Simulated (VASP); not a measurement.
# CdS: convergence, excitons with model screening

CdS, P6_3mc (no. 186), 4 atoms in the cell. PBE, BSE with a model dielectric function; PAW potentials Cd_GW, S_GW (PBE set). VASP 6.6.1.

Wanted: eps static mean within 1 %; spectrum broadened by 0.3 eV (imaginary part of ε) within 12 %.

k mesh of the G0W0 step: 4 × 4 × 2; Optimised for: spectrum.

POSCAR:
```
CdS
1.0
    4.1500000000      0.0000000000      0.0000000000
   -2.0750000000      3.5940054257      0.0000000000
    0.0000000000      0.0000000000      6.7370000000
Cd S
2 2
Direct
    0.6666666667      0.3333333333      0.5000000000
    0.3333333333      0.6666666667      0.0000000000
    0.6666666667      0.3333333333      0.8750000000
    0.3333333333      0.6666666667      0.3750000000
```

The series start from Solver (IBSE): 3; Solver precision: High; Conduction bands in the pairs: 8; Valence bands in the pairs: 3; Largest pair energy, which also ends the spectrum (eV): 25; k mesh: 4 × 4 × 4. Each series keeps the choices made before it, and each single choice may use up half of a tolerance. Times cover all steps of a run.

## Solver (IBSE)

| Solver (IBSE) | Eps static mean | Spectrum broadened by 0.3 eV (imaginary part of ε), largest deviation against the largest value | Time (s) |
|---|---|---|---|
| 3 | 6.687 | 0 % | 256 |
| 2 | 6.687 | 0.016 % | 257 |
| 1 | 6.682 | 0.033 % | 267 |

Chosen: 3; no other choice that stays within half of the tolerance saves 30 % of the time.

## Solver precision

| Solver precision | Eps static mean | Spectrum broadened by 0.3 eV (imaginary part of ε), largest deviation against the largest value | Time (s) |
|---|---|---|---|
| Low | 6.687 | 0.016 % | 256 |
| Medium | 6.687 | 0 % | 256 |
| High (reference) | 6.687 | 0 % | 256 |

Chosen: Low, the loosest value from which every tighter one stays within half of the tolerance.

## Conduction bands in the pairs

| Conduction bands in the pairs | Eps static mean | Spectrum broadened by 0.3 eV (imaginary part of ε), largest deviation against the largest value | Time (s) |
|---|---|---|---|
| 2 | 5.509 | 56 % | 248 |
| 4 | 6.111 | 41 % | 250 |
| 8 | 6.687 | 8.3 % | 256 |
| 16 (reference) | 6.793 | 0 % | 274 |

Chosen: 16; the next looser run is off by more than half of the tolerance, so convergence isn't shown beyond this value.

## Valence bands in the pairs

| Valence bands in the pairs | Eps static mean | Spectrum broadened by 0.3 eV (imaginary part of ε), largest deviation against the largest value | Time (s) |
|---|---|---|---|
| 1 | 3.195 | 68 % | 267 |
| 2 | 5.206 | 40 % | 269 |
| 3 | 6.793 | 20 % | 274 |
| 4 | 7.401 | 6.1 % | 277 |
| 6 (reference) | 7.668 | 0 % | 291 |

Chosen: 6; the next looser run is off by more than half of the tolerance, so convergence isn't shown beyond this value.

## Largest pair energy, which also ends the spectrum (eV)

| Largest pair energy, which also ends the spectrum (eV) | Eps static mean | Spectrum broadened by 0.3 eV (imaginary part of ε), largest deviation against the largest value | Time (s) |
|---|---|---|---|
| 9 | 7.053 | 39 % | 285 |
| 13 | 7.607 | 5.6 % | 287 |
| 18 | 7.666 | 0.18 % | 291 |
| 25 (reference) | 7.668 | 0 % | 291 |

Chosen: 18.

## k mesh

| k mesh | Eps static mean | Spectrum broadened by 0.3 eV (imaginary part of ε), largest deviation against the largest value | Time (s) |
|---|---|---|---|
| 4 × 4 × 2 | 9.219 | 108 % | 256 |
| 4 × 4 × 4 | 7.666 | 51 % | 291 |
| 6 × 6 × 4 | 6.38 | 12 % | 495 |
| 8 × 8 × 4 (reference) | 6.074 | 0 % | 973 |

Chosen: 8 × 8 × 4; the next looser run is off by more than half of the tolerance, so convergence isn't shown beyond this value.

## All choices together

| Input | Eps static mean | Spectrum broadened by 0.3 eV (imaginary part of ε), largest deviation against the largest value | Time (s) |
|---|---|---|---|
| chosen settings | 6.074 | 0.26 % | 973 |
| reference settings throughout | 6.076 | 0 % | 1089 |

The chosen settings stay within the tolerance of the reference run, but the reference itself isn't shown to be converged in: Conduction bands in the pairs, Valence bands in the pairs, k mesh.

## The input

INCAR.step1:
```
  PREC = Accurate
  ENCUT = 260
  ISMEAR = 0
  SIGMA = 0.02
  EDIFF = 1E-8
  LASPH = T
  KPAR = 4
  LWAVE = F
  LCHARG = F
  LEPSILON = T
  LRPA = T
```

INCAR.step2, as INCAR.step1 but for:
```
- LWAVE = F
- LEPSILON = T
- LRPA = T
+ LWAVE = T
```

INCAR.step3, as INCAR.step2 but for:
```
- EDIFF = 1E-8
+ EDIFF = 1E-7
+ ALGO = Exact
+ NELM = 1
+ LOPTICS = T
+ ISTART = 1
+ NBANDS = 138
+ NEDOS = 2000
```

INCAR.step4:
```
  PREC = Accurate
  ENCUT = 260
  ISMEAR = 0
  SIGMA = 0.02
  LASPH = T
  KPAR = 4
  LWAVE = T
  LCHARG = F
  ALGO = EVGW0
  NELMGW = 1
  ISTART = 1
  NBANDS = 138
  ENCUTGW = 120
  NOMEGA = 96
  OMEGAMAX = 20
  NBANDSGW = 42
  PRECFOCK = Fast
```

INCAR.step5:
```
  PREC = Accurate
  ENCUT = 260
  ISMEAR = 0
  SIGMA = 0.02
  EDIFF = 1E-7
  LASPH = T
  KPAR = 4
  LWAVE = T
  LCHARG = F
  LOPTICS = T
  NBANDS = 36
  NEDOS = 2000
```

INCAR.step6:
```
  PREC = Accurate
  ENCUT = 260
  ISMEAR = 0
  SIGMA = 0.02
  EDIFF = 1E-7
  LASPH = T
  KPAR = 4
  LWAVE = F
  LCHARG = F
  ALGO = TDHF
  NBANDS = 36
  NBANDSO = 6
  NBANDSV = 16
  IBSE = 3
  LHARTREE = T
  LADDER = T
  LFXC = F
  LHFCALC = T
  LMODELHF = T
  AEXX = 0.158
  HFSCREEN = 1.19
  SCISSOR = 0.727
  ENCUTGW = 120
  PRECFOCK = Fast
  ANTIRES = 0
  OMEGAMAX = 18
  CSHIFT = 0.15
  NOMEGA = 1000
  ISTART = 1
  BSEPREC = Low
```

KPOINTS.step1:
```
k-points
0
Gamma
  6 6 4
```

KPOINTS.step2:
```
k-points
0
Gamma
  4 4 2
```

KPOINTS.step5:
```
Automatic mesh
0
Gamma
  8 8 4
  0 0 0
```

Commands (each step's output is kept before the next begins):
```
cat potpaw_PBE.64/Cd_GW/POTCAR potpaw_PBE.64/S_GW/POTCAR > POTCAR
cp INCAR.step1 INCAR
cp KPOINTS.step1 KPOINTS
mpirun -np 4 vasp_std > vasp.out
rm WAVECAR CHG
cp INCAR.step2 INCAR
cp KPOINTS.step2 KPOINTS
mpirun -np 4 vasp_std > vasp.out
cp INCAR.step3 INCAR
mpirun -np 4 vasp_std > vasp.out
cp INCAR.step4 INCAR
mpirun -np 4 vasp_std > vasp.out
rm W*.tmp WAVECAR CHG WAVEDER
cp INCAR.step5 INCAR
cp KPOINTS.step5 KPOINTS
mpirun -np 4 vasp_std > vasp.out
cp INCAR.step6 INCAR
mpirun -np 4 vasp_std > vasp.out
```

Limits: The 8×8×4 mesh is coarse for a spectrum: peaks stand apart that a denser mesh merges, and ε at zero frequency can be far too high; spin-orbit coupling is left out, which can matter with atoms this heavy; the scissor comes from a small G0W0 step, so absolute energies aren't converged; the pairs hold 6 valence and 16 conduction bands, and what lies beyond is missing from ε; ε and the spectrum are means over the tensor's diagonal, which can differ by direction here.

The chosen input took VASP 6.6.1 973 s on 4 cores (Intel Xeon Platinum 8259CL @ 2.50GHz (Skylake/Cascade Lake)), a shared host.
